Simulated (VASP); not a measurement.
# EuCuO2 (R-3m) in VASP: notebook

Runs on EuCuO2. Level: LDA. Tasks: single point.

All numbers are computed with VASP 6.6.1; they aren't measurements. Logs are shortened: lines on timing, memory, paths and dates and some standing lists are left out, and cuts for length are marked.

## 1. The cell of the first run

It takes space group R-3m (No. 166, trigonal). The conventional cell has a = 3.479 Å, b = 3.479 Å, c = 16.358 Å, α = 90.00°, β = 90.00°, γ = 120.00°. Within 2.9 Å of Eu (site symmetry -3m) lie 6 O at 2.23 Å. Within 2.3 Å of Cu (site symmetry -3m) lie 2 O at 1.77 Å. Within 2.3 Å of O (site symmetry 3m) lie 1 Cu at 1.77 Å and 3 Eu at 2.23 Å.

## 2. Single point, LDA, collinear spin, ferromagnetic start (14.28 Å³/atom)

The input, INCAR:

```
  ALGO = Normal
  EDIFF = 1E-6
  ENCUT = 520
  GGA = CA
  ISIF = 2
  ISMEAR = -1
  ISPIN = 2
  LASPH = T
  LCHARG = T
  LELF = T
  LMAXMIX = 6
  LORBIT = 11
  LREAL = F
  LVHAR = T
  LWAVE = F
  MAGMOM = 7 0 0 0
  NBANDS = 32
  NELM = 150
  PREC = Accurate
  SIGMA = 0.03
```

The input, KPOINTS:

```
k-points
0
Gamma
  9 9 9
```

The input, POSCAR:

```
EuCuO2
1.0
    1.7392854081      1.0041768986      5.4526357973
   -1.7392854081      1.0041768986      5.4526357973
    0.0000000000     -2.0083537972      5.4526357973
Eu Cu O
1 1 2
Direct
    0.5000000000      0.5000000000      0.5000000000
    0.0000000000      0.0000000000      0.0000000000
    0.1080000000      0.1080000000      0.1080000000
    0.8920000000      0.8920000000      0.8920000000
```

Potentials or basis: VASP PAW PBE potentials, release 64 (Eu, Cu, O).

Run with:

```console
$ cat potpaw_PBE.64/Eu/POTCAR potpaw_PBE.64/Cu/POTCAR potpaw_PBE.64/O/POTCAR > POTCAR
$ mpirun -np 1 vasp_std > vasp.out
```

OUTCAR:

```text
EDIFF = 1E-6
   ENCUT = 520
   GGA = CA
   ISIF = 2
   ISMEAR = -1
   ISPIN = 2
   LASPH = T
   LORBIT = 11
   LREAL = F
   NELM = 150
   PREC = Accurate

 ion  position               nearest neighbor table
   1  0.500  0.500  0.500-   3 2.23   3 2.23   4 2.23   4 2.23   3 2.23   4 2.23
   2  0.000  0.000  0.000-   3 1.77   4 1.77
   3  0.108  0.108  0.108-   2 1.77   1 2.23   1 2.23   1 2.23
   4  0.892  0.892  0.892-   2 1.77   1 2.23   1 2.23   1 2.23

  LATTYP: Found a trigonal (rhomboedric) cell.
 ALAT       =     5.8107419589
 COS(alpha) =     0.8208121648

  Lattice vectors:

 A1 = (   1.7392854081,   1.0041768986,   5.4526357973)
 A2 = (  -1.7392854081,   1.0041768986,   5.4526357973)
 A3 = (   0.0000000000,  -2.0083537972,   5.4526357973)

Analysis of symmetry for initial positions (statically):
=====================================================================
 Subroutine PRICEL returns:
 Original cell was already a primitive cell.

 Routine SETGRP: Setting up the symmetry group for a
 trigonal (rhombohedral) supercell.

 Subroutine GETGRP returns: Found 12 space group operations
 (whereof 12 operations were pure point group operations)
 out of a pool of 12 trial point group operations.

The static configuration has the point symmetry D_3d.

Analysis of symmetry for dynamics (positions and initial velocities):
=====================================================================
 Subroutine PRICEL returns:
 Original cell was already a primitive cell.

 Routine SETGRP: Setting up the symmetry group for a
 trigonal (rhombohedral) supercell.

 Subroutine GETGRP returns: Found 12 space group operations
 (whereof 12 operations were pure point group operations)
 out of a pool of 12 trial point group operations.

The dynamic configuration has the point symmetry D_3d.

Analysis of structural, dynamic, and magnetic symmetry:
=====================================================================
 Subroutine PRICEL returns:
 Original cell was already a primitive cell.

 Routine SETGRP: Setting up the symmetry group for a
 trigonal (rhombohedral) supercell.

 Subroutine GETGRP returns: Found 12 space group operations
 (whereof 12 operations were pure point group operations)
 out of a pool of 12 trial point group operations.

The overall configuration has the point symmetry D_3d.

 Subroutine INISYM returns: Found 12 space group operations
 (whereof 12 operations are pure point group operations),
 and found     1 'primitive' translations

----------------------------------------------------------------------------------------

                                     Primitive cell

  volume of cell :      57.1398

  direct lattice vectors                    reciprocal lattice vectors
     1.739285408  1.004176899  5.452635797     0.287474383  0.165973413  0.061132514
    -1.739285408  1.004176899  5.452635797    -0.287474383  0.165973413  0.061132514
     0.000000000 -2.008353797  5.452635797     0.000000000 -0.331946825  0.061132514

  length of vectors
     5.810741959  5.810741959  5.810741959     0.337529079  0.337529079  0.337529079

  position of ions in fractional coordinates (direct lattice)
     0.500000000  0.500000000  0.500000000
     0.000000000  0.000000000  0.000000000
     0.108000000  0.108000000  0.108000000
     0.892000000  0.892000000  0.892000000

  ion indices of the primitive-cell ions
   primitive index   ion index
                 1           1
                 2           2
                 3           3
                 4           4

----------------------------------------------------------------------------------------

 KPOINTS: k-points

Automatic generation of k-mesh.
 Grid dimensions read from file:
 generate k-points for:    9    9    9

 Generating k-lattice:

  Cartesian coordinates                     Fractional coordinates (reciprocal lattice)
     0.031941598  0.018441490  0.006792502     0.111111111  0.000000000  0.000000000
    -0.031941598  0.018441490  0.006792502     0.000000000  0.111111111  0.000000000
     0.000000000 -0.036882981  0.006792502     0.000000000  0.000000000  0.111111111

  Length of vectors
     0.037503231  0.037503231  0.037503231

  Shift w.r.t. Gamma in fractional coordinates (k-lattice)
     0.000000000  0.000000000  0.000000000

 Subroutine IBZKPT returns following result:
 ===========================================

 Found     85 irreducible k-points:

 Following reciprocal coordinates:
            Coordinates               Weight
  0.000000  0.000000  0.000000      1.000000
  0.111111  0.000000  0.000000      6.000000
  0.222222 -0.000000  0.000000      6.000000
  0.333333 -0.000000  0.000000      6.000000
  0.444444 -0.000000  0.000000      6.000000
  0.111111  0.111111  0.000000      6.000000
[... 16 lines left out ...]
 -0.333333  0.333333  0.000000      6.000000
  0.444444  0.444444  0.000000      6.000000
 [... further k-points ...]
   k-points           NKPTS =     85   k-points in BZ     NKDIM =     85   number of bands    NBANDS=     32
   number of dos      NEDOS =    301   number of ions     NIONS =      4
   total plane-waves  NPLWV = 110592
   dimension x,y,z NGX =    48 NGY =   48 NGZ =   48
   dimension x,y,z NGXF=    96 NGYF=   96 NGZF=   96
   ions per type =               1   1   2
   NGX,Y,Z   is equivalent  to a cutoff of  13.73, 13.73, 13.73 a.u.
   NGXF,Y,Z  is equivalent  to a cutoff of  27.47, 27.47, 27.47 a.u.
 SYSTEM =  unknown system
   PREC   = accura    normal or accurate (medium, high low for compatibility)
   ISTART =      0    job   : 0-new  1-cont  2-samecut
   ICHARG =      2    charge: 1-file 2-atom 10-const
   ISPIN  =      2    spin polarized calculation?
   LNONCOLLINEAR =      F non collinear calculations
   LSORBIT =      F    spin-orbit coupling
   LASPH  =      T    aspherical Exc in radial PAW
   ENCUT  =  520.0 eV  38.22 Ry    6.18 a.u.  10.80 10.80 10.80*2*pi/ulx,y,z
   NELM   =    150;   NELMIN=  2; NELMDL= -5     # of ELM steps
   EDIFF  = 0.1E-05   stopping-criterion for ELM
   LREAL  =      F    real-space projection
[... 7 lines left out ...]
   TEBEG  =    0.0;   TEEND  =   0.0 temperature during run
   PSTRESS=    0.0 pullay stress
   NELECT =      40.0000    total number of electrons
   NUPDOWN=      -1.0000    fix difference up-down
   EMIN   =  10.00;   EMAX   =-10.00  energy-range for DOS
   EFERMI =   0.00;   METHOD = LEGACY
   ISMEAR =    -1;   SIGMA  =   0.03  broadening in eV -4-tet -1-fermi 0-gaus
   EFERMI_NEDOS =   21; number of points for ismear=-14 and -15
   IALGO  =     38    algorithm
   IMIX   =      4    mixing-type and parameters
     AMIX     =   0.40;   BMIX     =  1.00
     AMIX_MAG =   1.60;   BMIX_MAG =  1.00
  volume/ion in A,a.u.               =      14.28        96.40
  Fermi-wavevector in a.u.,A,eV,Ry     =   1.453612  2.746929 28.748952  2.112988
  Thomas-Fermi vector in A             =   2.570858
   LORBIT       =     11    0 simple, 1 ext, 2 COOP (PROOUT), +10 PAW based schemes
   GGA     = CA    functional components
   LHFCALC =     F    Hartree Fock is set to
   AEXX    =    0.0000 exact exchange contribution
   IVDW    =     0    specifies the selected vdW correction
   LEPSILON=     F    determine dielectric tensor
   LRPA    =     F    only Hartree local field effects (RPA)
 spin polarized calculation
  energy-cutoff  :      520.00
  volume of cell :       57.14
 maximum number of plane-waves:      1568
 NGX is ok and might be reduce to    48
   NGX = 21   NGY = 21   NGZ = 21

 number of electron      39.9999997 magnetization       5.9998424

 Free energy of the ion-electron system (eV)
  ---------------------------------------------------
  ext. energy  EPLUGINS =         0.00000000
  ---------------------------------------------------
  free energy    TOTEN  =       -35.69665472 eV

  energy without entropy =      -35.67960019  energy(sigma->0) =      -35.68812746

 E-fermi :   3.3399     XC(G=0): -11.2510

 val. band max:        3.3390955287   @ k =  -0.4444  -0.4444   0.3333
 cond. band min:       3.3406318857   @ k =  -0.4444  -0.4444   0.2222
 fundamental gap:      0.0015363570
 Fermi energy:         3.3398673390

 spin component 1

 k-point     1 :       0.0000    0.0000    0.0000
  band No.  band energies     occupation
      1     -37.1409      1.00000
      2     -17.3379      1.00000
      3     -15.5534      1.00000
      4     -15.5534      1.00000
      5     -15.2835      1.00000
      6     -12.6669      1.00000
[... 24 lines left out ...]
     31      13.5788      0.00000
     32      13.5788      0.00000
[... 774 lines left out ...]
      2     -18.3775      1.00000
      3     -16.0791      1.00000
      4     -15.8867      1.00000
      5     -15.0570      1.00000
      6     -12.0859      1.00000
[... 24 lines left out ...]
     31      12.4854      0.00000
     32      13.2261      0.00000

 [... further k-points ...]

 spin component 2

 k-point     1 :       0.0000    0.0000    0.0000
  band No.  band energies     occupation
      1     -34.6857      1.00000
      2     -16.5157      1.00000
      3     -15.2911      1.00000
      4     -13.7287      1.00000
      5     -13.7287      1.00000
      6     -11.7203      1.00000
[... 24 lines left out ...]
     31      14.2769      0.00000
     32      14.2769      0.00000
[... 774 lines left out ...]
      2     -17.5871      1.00000
      3     -15.3774      1.00000
      4     -14.1410      1.00000
      5     -14.0903      1.00000
      6     -11.2010      1.00000
[... 24 lines left out ...]
     31      12.7860      0.00000
     32      13.9869      0.00000

 [... further k-points ...]
[... 5 lines left out ...]
  --------------------------------------------------------------------------------------
  -------------------------------------------------------------------------------------
  Total        4.9025639      4.9025639      3.0472977      0.0000000     -0.0000000      0.0000000
  in kB      137.4659150    137.4659150     85.4449993      0.0000000     -0.0000000      0.0000000
  external PRESSURE =     120.1256098 kB  Pullay stress =       0.0000000 kB

 VOLUME and BASIS-vectors are now :
 -----------------------------------------------------------------------------
  energy-cutoff  :      520.00
  volume of cell :       57.14
      direct lattice vectors                 reciprocal lattice vectors
     1.739285408  1.004176899  5.452635797     0.287474383  0.165973413  0.061132514
    -1.739285408  1.004176899  5.452635797    -0.287474383  0.165973413  0.061132514
     0.000000000 -2.008353797  5.452635797     0.000000000 -0.331946825  0.061132514

 POSITION                                       TOTAL-FORCE (eV/Angst)
 -----------------------------------------------------------------------------------
      0.00000      0.00000      8.17895        -0.000000     -0.000000      0.000000
      0.00000      0.00000      0.00000         0.000000     -0.000000      0.000000
      0.00000      0.00000      1.76665        -0.000000     -0.000000     -1.042415
      0.00000      0.00000     14.59125        -0.000000      0.000000      1.042415
 -----------------------------------------------------------------------------------
    total drift:                               -0.000000      0.000000     -0.000000

  FREE ENERGIE OF THE ION-ELECTRON SYSTEM (eV)
  ---------------------------------------------------
  free  energy   TOTEN  =       -35.6966547233 eV

  energy  without entropy=      -35.6796001923  energy(sigma->0) =      -35.68812746

 total charge

# of ion       s       p       d       f       tot
--------------------------------------------------
    1        2.051   5.771   0.667   6.323  14.812
    2        0.488   0.400   9.219   0.000  10.108
    3        1.557   3.493   0.000   0.000   5.050
    4        1.557   3.493   0.000   0.000   5.050
--------------------------------------------------
tot          5.653  13.157   9.887   6.323  35.019

 magnetization (x)

# of ion       s       p       d       f       tot
--------------------------------------------------
    1       -0.005  -0.079   0.064   6.044   6.024
    2        0.001   0.004  -0.064   0.000  -0.059
    3       -0.004  -0.072   0.000   0.000  -0.076
    4       -0.004  -0.072   0.000   0.000  -0.076
--------------------------------------------------
tot         -0.011  -0.219   0.000   6.044   5.813
```

Run time: 38 min. Hardware: 1 thread of Intel Xeon 6975P-C (Granite Rapids), shared host; peak memory 0.47 GiB.

Results:

```yaml
Free_energy: -35.6967 eV
Pressure: 12.0 GPa
Largest_force: 1.042 eV/Å
Band_gap_on_the_k_mesh: zero (filled and empty bands overlap)
Net_moment: 6.00 μB per cell
Site_moments: Eu +6.02; Cu -0.06; O -0.08 μB
Valence_electrons_inside_the_program's_atomic_spheres: Eu 14.81; Cu 10.11; O 5.05
```

Forces on the atoms (eV/Å):
```
Eu   0.000  0.000  0.000
Cu   0.000  0.000  0.000
O    0.000  0.000 -1.042
O    0.000  0.000  1.042
```

Stress tensor (GPa, compression positive):
```
13.75  0.00  0.00
 0.00 13.75  0.00
 0.00  0.00  8.54
```

Levels at points of the mesh, in eV from the Fermi level:
Spin up:
```csv
k point,band 20,band 21,band 22,band 23,band 24,band 25,band 26,band 27
"(0.00, 0.00, 0.00)",-0.54,-0.54,0.04,0.15,0.15,2.24,4.96,4.96
```
Spin down:
```tsv
k point	band 15	band 16	band 17	band 18	band 19	band 20
(0.00, 0.00, 0.00)	-2.32	-1.86	-1.86	2.29	3.41	3.68
```

Caveat: the stress differs along the axes, from 9 to 14 GPa; the PAW data sets were made with another functional, which shifts forces and pressure a little; spin-orbit coupling is left out, which moves the levels of the heavy elements; semilocal functionals describe open f shells poorly, which spoils levels, moments and volumes. The state reached can hang on the start; a lower one may exist.

## 3. Single point, LDA, collinear spin, ferromagnetic start (15.26 Å³/atom)

This run uses another cell than the first one, of 15.26 Å³/atom.

The input, INCAR:

```
ALGO     = Normal         # electronic algorithm
EDIFF    = 1E-6           # SCF threshold, eV
ENCUT    = 520            # plane-wave cutoff, eV
GGA      = CA             # functional
ISIF     = 2              # what is computed and relaxed
ISMEAR   = -1             # smearing method
ISPIN    = 2              # spin polarisation
LASPH    = T              # aspherical terms in the spheres
LCHARG   = F              # write CHGCAR
LMAXMIX  = 6              # l up to which the mixer works
LORBIT   = 11             # projections on sites
LREAL    = F              # projectors in reciprocal space
LWAVE    = F              # write WAVECAR
MAGMOM   = 7 0 0 0        # initial moments
NBANDS   = 32             # bands
NELM     = 150            # most SCF steps
PREC     = Accurate       # precision mode
SIGMA    = 0.03           # smearing width, eV
```

KPOINTS is that of step 2.

The input, POSCAR:

```
EuCuO2
1.0
    1.7779487873      1.0264992110      5.5738449586
   -1.7779487873      1.0264992110      5.5738449586
    0.0000000000     -2.0529984220      5.5738449586
Eu Cu O
1 1 2
Direct
    0.5000000000      0.5000000000      0.5000000000
    0.0000000000      0.0000000000      0.0000000000
    0.1080000000      0.1080000000      0.1080000000
    0.8920000000      0.8920000000      0.8920000000
```

Potentials or basis: VASP PAW PBE potentials, release 64 (Eu, Cu, O).

Run with:

```console
$ cat potpaw_PBE.64/Eu/POTCAR potpaw_PBE.64/Cu/POTCAR potpaw_PBE.64/O/POTCAR > POTCAR
$ mpirun -np 1 vasp_std > vasp.out
```

Wall time 21 min (1 thread of Intel Xeon 6975P-C (Granite Rapids), shared host); peak memory 0.5 GiB.

Results (log left out):

- Free energy: -35.8637 eV
- Pressure: 2.0 GPa
- Largest force: 1.130 eV/Å
- Band gap on the k mesh: zero (filled and empty bands overlap)
- Net moment: 6.00 μB per cell
- Site moments: Eu +6.05; Cu -0.07; O -0.08 μB
- Valence electrons inside the program's atomic spheres: Eu 14.70; Cu 10.03; O 5.01

Forces in eV/Å, atoms in the order of the input:
```
Eu   0.000  0.000  0.000
Cu   0.000  0.000  0.000
O    0.000  0.000 -1.130
O    0.000  0.000  1.130
```

Stress tensor (GPa, compression positive):
```
 4.54  0.00  0.00
 0.00  4.54  0.00
 0.00  0.00 -3.18
```

Levels at points of the mesh, in eV from the Fermi level:
Spin up:
```csv
k point,band 21,band 22,band 23,band 24,band 25,band 26
"(0.00, 0.00, 0.00)",-0.50,0.02,0.13,0.13,2.14,4.99
```
Spin down:
```
           k point  band 13  band 14  band 15  band 16  band 17  band 18  band 19  band 20  band 21  band 22
(0.00, 0.00, 0.00)    -2.61    -2.05    -2.05    -1.63    -1.63     2.18     3.52     3.75     3.75     3.81
```

Caveat: the stress differs along the axes, from -3 to 5 GPa; the PAW data sets were made with another functional, which shifts forces and pressure a little; spin-orbit coupling is left out, which moves the levels of the heavy elements; semilocal functionals describe open f shells poorly, which spoils levels, moments and volumes. The state reached can hang on the start; a lower one may exist.

(Part 1 of 2 ends here.)
